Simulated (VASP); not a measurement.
# YPb3 (Pm-3m) in VASP: relaxation of the atoms with r2SCAN

Aim: the relaxation of the atoms of YPb3 with r2SCAN.

Program: VASP 6.6.1. These are calculated values, not measurements. Logs are shortened: lines on timing, memory, paths and dates and some standing lists are left out, and cuts for length are marked.

## 1. The cell of the first run

Symmetry: Pm-3m, No. 221, cubic system. The conventional cell has a = 4.862 Å, b = 4.862 Å, c = 4.862 Å, α = 90.00°, β = 90.00°, γ = 90.00°. Y (site symmetry m-3m) has 12 Pb at 3.44 Å within 4.5 Å. Within 4.5 Å of Pb (site symmetry 4/mmm) lie 4 Y at 3.44 Å and 8 Pb at 3.44 Å.

## 2. Relaxation of the atoms, r2SCAN

POSCAR

```
YPb3
1.0
    4.8624624900      0.0000000000      0.0000000000
    0.0000000000      4.8624624900      0.0000000000
    0.0000000000      0.0000000000      4.8624624900
Y Pb
1 3
Direct
    0.0000000000      0.0000000000      0.0000000000
    0.0000000000      0.5000000000      0.5000000000
    0.5000000000      0.0000000000      0.5000000000
    0.5000000000      0.5000000000      0.0000000000
```

INCAR.step1

```
  PREC = Accurate
  ENCUT = 520
  ISMEAR = -1
  SIGMA = 0.1
  LREAL = False
  LASPH = True
  NELM = 80
  GGA = PE
  ALGO = Normal
  EDIFF = 1E-4
  LWAVE = True
  LCHARG = False
```

INCAR.step2

```
  PREC = Accurate
  ENCUT = 520
  EDIFF = 1E-7
  ISMEAR = -1
  SIGMA = 0.1
  LREAL = False
  LASPH = True
  NELM = 80
  ALGO = Normal
  ISIF = 2
  LWAVE = False
  LCHARG = False
  METAGGA = R2SCAN
  LMIXTAU = True
  IBRION = 2
  NSW = 50
  EDIFFG = -0.01
  ISTART = 1
```

KPOINTS

```
Automatic mesh
0
Gamma
  7 7 7
```

Potentials or basis: VASP PAW PBE potentials, release 64 (Y_sv, Pb_d).

The run is started by

```sh
$ cat potpaw_PBE.64/Y_sv/POTCAR potpaw_PBE.64/Pb_d/POTCAR > POTCAR
$ cp INCAR.step1 INCAR
$ mpirun -np 1 vasp_std > vasp.out
$ cp INCAR.step2 INCAR
$ mpirun -np 1 vasp_std > vasp.out
```

OUTCAR:

```text
PREC = Accurate
   ENCUT = 520
   EDIFF = 1E-7
   ISMEAR = -1
   LREAL = False
   LASPH = True
   NELM = 80
   ISIF = 2
   METAGGA = R2SCAN
   IBRION = 2
   NSW = 50
   EDIFFG = -0.01
   ISTART = 1

 ion  position               nearest neighbor table
   1  0.000  0.000  0.000-   2 3.44   3 3.44   4 3.44   2 3.44   3 3.44   2 3.44   4 3.44   2 3.44
                             3 3.44   4 3.44   3 3.44   4 3.44
   2  0.000  0.500  0.500-   1 3.44   3 3.44   4 3.44   1 3.44   4 3.44   1 3.44   3 3.44   1 3.44
                             3 3.44   4 3.44   4 3.44   3 3.44
   3  0.500  0.000  0.500-   1 3.44   2 3.44   4 3.44   1 3.44   4 3.44   2 3.44   4 3.44   4 3.44
                             1 3.44   2 3.44   1 3.44   2 3.44
   4  0.500  0.500  0.000-   1 3.44   2 3.44   3 3.44   2 3.44   3 3.44   1 3.44   3 3.44   3 3.44
                             1 3.44   2 3.44   2 3.44   1 3.44

  LATTYP: Found a simple cubic cell.
 ALAT       =     4.8624624900

  Lattice vectors:

 A1 = (   4.8624624900,   0.0000000000,   0.0000000000)
 A2 = (   0.0000000000,   4.8624624900,   0.0000000000)
 A3 = (   0.0000000000,   0.0000000000,   4.8624624900)

Analysis of symmetry for initial positions (statically):
=====================================================================
 Subroutine PRICEL returns:
 Original cell was already a primitive cell.

 Routine SETGRP: Setting up the symmetry group for a
 simple cubic supercell.

 Subroutine GETGRP returns: Found 48 space group operations
 (whereof 48 operations were pure point group operations)
 out of a pool of 48 trial point group operations.

The static configuration has the point symmetry O_h .

Analysis of symmetry for dynamics (positions and initial velocities):
=====================================================================
 Subroutine PRICEL returns:
 Original cell was already a primitive cell.

 Routine SETGRP: Setting up the symmetry group for a
 simple cubic supercell.

 Subroutine GETGRP returns: Found 48 space group operations
 (whereof 48 operations were pure point group operations)
 out of a pool of 48 trial point group operations.

The dynamic configuration has the point symmetry O_h .

 Subroutine INISYM returns: Found 48 space group operations
 (whereof 48 operations are pure point group operations),
 and found     1 'primitive' translations

----------------------------------------------------------------------------------------

                                     Primitive cell

  volume of cell :     114.9658

  direct lattice vectors                    reciprocal lattice vectors
     4.862462490  0.000000000  0.000000000     0.205657113  0.000000000  0.000000000
     0.000000000  4.862462490  0.000000000     0.000000000  0.205657113  0.000000000
     0.000000000  0.000000000  4.862462490     0.000000000  0.000000000  0.205657113

  length of vectors
     4.862462490  4.862462490  4.862462490     0.205657113  0.205657113  0.205657113

  position of ions in fractional coordinates (direct lattice)
     0.000000000  0.000000000  0.000000000
     0.000000000  0.500000000  0.500000000
     0.500000000  0.000000000  0.500000000
     0.500000000  0.500000000  0.000000000

  ion indices of the primitive-cell ions
   primitive index   ion index
                 1           1
                 2           2
                 3           3
                 4           4

----------------------------------------------------------------------------------------

 KPOINTS: Automatic mesh

Automatic generation of k-mesh.
 Grid dimensions read from file:
 generate k-points for:    7    7    7

 Generating k-lattice:

  Cartesian coordinates                     Fractional coordinates (reciprocal lattice)
     0.029379588  0.000000000  0.000000000     0.142857143  0.000000000  0.000000000
     0.000000000  0.029379588  0.000000000     0.000000000  0.142857143  0.000000000
     0.000000000  0.000000000  0.029379588     0.000000000  0.000000000  0.142857143

  Length of vectors
     0.029379588  0.029379588  0.029379588

  Shift w.r.t. Gamma in fractional coordinates (k-lattice)
     0.000000000  0.000000000  0.000000000

 Subroutine IBZKPT returns following result:
 ===========================================

 Found     20 irreducible k-points:

 Following reciprocal coordinates:
            Coordinates               Weight
  0.000000  0.000000  0.000000      1.000000
  0.142857  0.000000  0.000000      6.000000
  0.285714  0.000000  0.000000      6.000000
  0.428571  0.000000  0.000000      6.000000
  0.142857  0.142857  0.000000     12.000000
  0.285714  0.142857  0.000000     24.000000
[... 12 lines left out ...]
  0.428571  0.428571  0.285714     24.000000
  0.428571  0.428571  0.428571      8.000000
   k-points           NKPTS =     20   k-points in BZ     NKDIM =     20   number of bands    NBANDS=     31
   number of dos      NEDOS =    301   number of ions     NIONS =      4
   total plane-waves  NPLWV =  46656
   dimension x,y,z NGX =    36 NGY =   36 NGZ =   36
   dimension x,y,z NGXF=    72 NGYF=   72 NGZF=   72
   ions per type =               1   3
   NGX,Y,Z   is equivalent  to a cutoff of  12.31, 12.31, 12.31 a.u.
   NGXF,Y,Z  is equivalent  to a cutoff of  24.62, 24.62, 24.62 a.u.
 SYSTEM =  unknown system
   PREC   = accura    normal or accurate (medium, high low for compatibility)
   ISTART =      1    job   : 0-new  1-cont  2-samecut
   ICHARG =      0    charge: 1-file 2-atom 10-const
   ISPIN  =      1    spin polarized calculation?
   LNONCOLLINEAR =      F non collinear calculations
   LSORBIT =      F    spin-orbit coupling
   LASPH  =      T    aspherical Exc in radial PAW
   ENCUT  =  520.0 eV  38.22 Ry    6.18 a.u.   9.04  9.04  9.04*2*pi/ulx,y,z
   NELM   =     80;   NELMIN=  2; NELMDL=  0     # of ELM steps
   EDIFF  = 0.1E-06   stopping-criterion for ELM
   LREAL  =      F    real-space projection
   EDIFFG = -.1E-01   stopping-criterion for IOM
   NSW    =     50    number of steps for IOM
   IBRION =      2    ionic relax: 0-MD 1-quasi-New 2-CG
   NFREE  =      1    steps in history (QN), initial steepest desc. (CG)
   ISIF   =      2    stress and relaxation
   ISYM   =      2    0-nonsym 1-usesym 2-fastsym
   POTIM  = 0.5000    time-step for ionic-motion
   TEBEG  =    0.0;   TEEND  =   0.0 temperature during run
   PSTRESS=    0.0 pullay stress
   NELECT =      53.0000    total number of electrons
   NUPDOWN=      -1.0000    fix difference up-down
   EMIN   =  10.00;   EMAX   =-10.00  energy-range for DOS
   EFERMI =   0.00;   METHOD = LEGACY
   ISMEAR =    -1;   SIGMA  =   0.10  broadening in eV -4-tet -1-fermi 0-gaus
   EFERMI_NEDOS =   21; number of points for ismear=-14 and -15
   IALGO  =     38    algorithm
   IMIX   =      4    mixing-type and parameters
     AMIX     =   0.40;   BMIX     =  1.00
     AMIX_MAG =   1.60;   BMIX_MAG =  1.00
  volume/ion in A,a.u.               =      28.74       193.96
  Fermi-wavevector in a.u.,A,eV,Ry     =   1.264670  2.389880 21.761022  1.599390
  Thomas-Fermi vector in A             =   2.397963
   LORBIT       =      0    0 simple, 1 ext, 2 COOP (PROOUT), +10 PAW based schemes
   METAGGA = R2SCAN    functional components
   LHFCALC =     F    Hartree Fock is set to
   AEXX    =    0.0000 exact exchange contribution
   IVDW    =     0    specifies the selected vdW correction
   LEPSILON=     F    determine dielectric tensor
   LRPA    =     F    only Hartree local field effects (RPA)
 conjugate gradient relaxation of ions
 non-spin polarized calculation
  energy-cutoff  :      520.00
  volume of cell :      114.97
 maximum number of plane-waves:      3116
   NGX = 19   NGY = 19   NGZ = 19

 number of electron      53.0000023 magnetization

 Free energy of the ion-electron system (eV)
  ---------------------------------------------------
  ext. energy  EPLUGINS =         0.00000000
  ---------------------------------------------------
  free energy    TOTEN  =      -190.67949089 eV

  energy without entropy =     -190.62503958  energy(sigma->0) =     -190.65226524

 E-fermi :   7.0303     XC(G=0): -11.0996

 val. band max:        6.9991494371   @ k =   0.2857   0.2857   0.0000
 cond. band min:       7.1962285975   @ k =   0.4286   0.4286   0.0000
 fundamental gap:      0.1970791604
 Fermi energy:         7.0302621263

 k-point     1 :       0.0000    0.0000    0.0000
  band No.  band energies     occupation
      1     -38.2609      2.00000
      2     -17.5716      2.00000
      3     -17.5716      2.00000
      4     -17.5716      2.00000
      5     -10.7432      2.00000
      6     -10.7432      2.00000
[... 23 lines left out ...]
     30       8.6611      0.00000
     31       8.9644      0.00000

 k-point     2 :       0.1429    0.0000    0.0000
  band No.  band energies     occupation
      1     -38.2608      2.00000
      2     -17.5757      2.00000
      3     -17.5720      2.00000
      4     -17.5720      2.00000
      5     -10.7391      2.00000
      6     -10.7200      2.00000
[... 23 lines left out ...]
     30       8.7316      0.00000
     31       9.4325      0.00000

 k-point     3 :       0.2857    0.0000    0.0000
  band No.  band energies     occupation
      1     -38.2606      2.00000
      2     -17.5848      2.00000
      3     -17.5730      2.00000
      4     -17.5730      2.00000
      5     -10.7294      2.00000
      6     -10.6737      2.00000
[... 23 lines left out ...]
     30       8.8115      0.00000
     31       9.6997      0.00000

 k-point     4 :       0.4286    0.0000    0.0000
  band No.  band energies     occupation
      1     -38.2605      2.00000
      2     -17.5921      2.00000
      3     -17.5737      2.00000
      4     -17.5737      2.00000
      5     -10.7210      2.00000
      6     -10.6257      2.00000
[... 499 lines left out ...]
     30       9.2753      0.00000
     31       9.6202      0.00000

 k-point    19 :       0.4286    0.4286    0.2857
  band No.  band energies     occupation
      1     -38.2600      2.00000
      2     -17.5853      2.00000
      3     -17.5844      2.00000
      4     -17.5802      2.00000
      5     -10.6372      2.00000
      6     -10.6078      2.00000
[... 23 lines left out ...]
     30       9.2024      0.00000
     31       9.6138      0.00000

 k-point    20 :       0.4286    0.4286    0.4286
  band No.  band energies     occupation
      1     -38.2599      2.00000
      2     -17.5838      2.00000
      3     -17.5828      2.00000
      4     -17.5828      2.00000
      5     -10.6413      2.00000
      6     -10.6242      2.00000
[... 23 lines left out ...]
     30       9.5891      0.00000
     31       9.5891      0.00000

------------------------ aborting loop because EDIFF is reached ----------------------------------------

  FORCE on cell =-STRESS in cart. coord.  units (eV):
  Direction    XX          YY          ZZ          XY          YZ          ZX
  --------------------------------------------------------------------------------------
  -------------------------------------------------------------------------------------
  Total       -0.0361489     -0.0361489     -0.0361489     -0.0000000      0.0000000     -0.0000000
  in kB       -0.5037752     -0.5037752     -0.5037752     -0.0000000      0.0000000     -0.0000000
  external PRESSURE =      -0.5037752 kB  Pullay stress =       0.0000000 kB

 VOLUME and BASIS-vectors are now :
 -----------------------------------------------------------------------------
  energy-cutoff  :      520.00
  volume of cell :      114.97
      direct lattice vectors                 reciprocal lattice vectors
     4.862462490  0.000000000  0.000000000     0.205657113  0.000000000  0.000000000
     0.000000000  4.862462490  0.000000000     0.000000000  0.205657113  0.000000000
     0.000000000  0.000000000  4.862462490     0.000000000  0.000000000  0.205657113

 POSITION                                       TOTAL-FORCE (eV/Angst)
 -----------------------------------------------------------------------------------
      0.00000      0.00000      0.00000         0.000000      0.000000      0.000000
      0.00000      2.43123      2.43123         0.000000      0.000000      0.000000
      2.43123      0.00000      2.43123         0.000000      0.000000      0.000000
      2.43123      2.43123      0.00000         0.000000      0.000000      0.000000
 -----------------------------------------------------------------------------------
    total drift:                                0.000000      0.000000      0.000000

  FREE ENERGIE OF THE ION-ELECTRON SYSTEM (eV)
  ---------------------------------------------------
  free  energy   TOTEN  =      -190.6794908914 eV

  energy  without entropy=     -190.6250395829  energy(sigma->0) =     -190.65226524

 reached required accuracy - stopping structural energy minimisation
```

It took 8.6 min on 1 thread of Oxide Virtual Turin-like, shared host; peak memory 0.22 GiB.

Results:

```yaml
Free_energy: -190.6795 eV
Pressure_after_relaxing: -0.1 GPa
Band_gap_on_the_k_mesh: zero (an odd number of electrons rules out a gap without spin polarisation)
```

Final structure:
```xyz
4
Lattice="4.8625 0.0000 0.0000 0.0000 4.8625 0.0000 0.0000 0.0000 4.8625" Properties=species:S:1:pos:R:3 pbc="T T T"
Y     0.0000    0.0000    0.0000
Pb    0.0000    2.4312    2.4312
Pb    2.4312    0.0000    2.4312
Pb    2.4312    2.4312    0.0000
```

Caveat: the relaxation stopped at its first step, so nothing moved; the PAW data sets were made with another functional, which shifts forces and pressure a little; spin-orbit coupling is left out, which moves the levels of the heavy elements.

The gap in the log of VASP goes by the Fermi energy; the results here count the filled bands.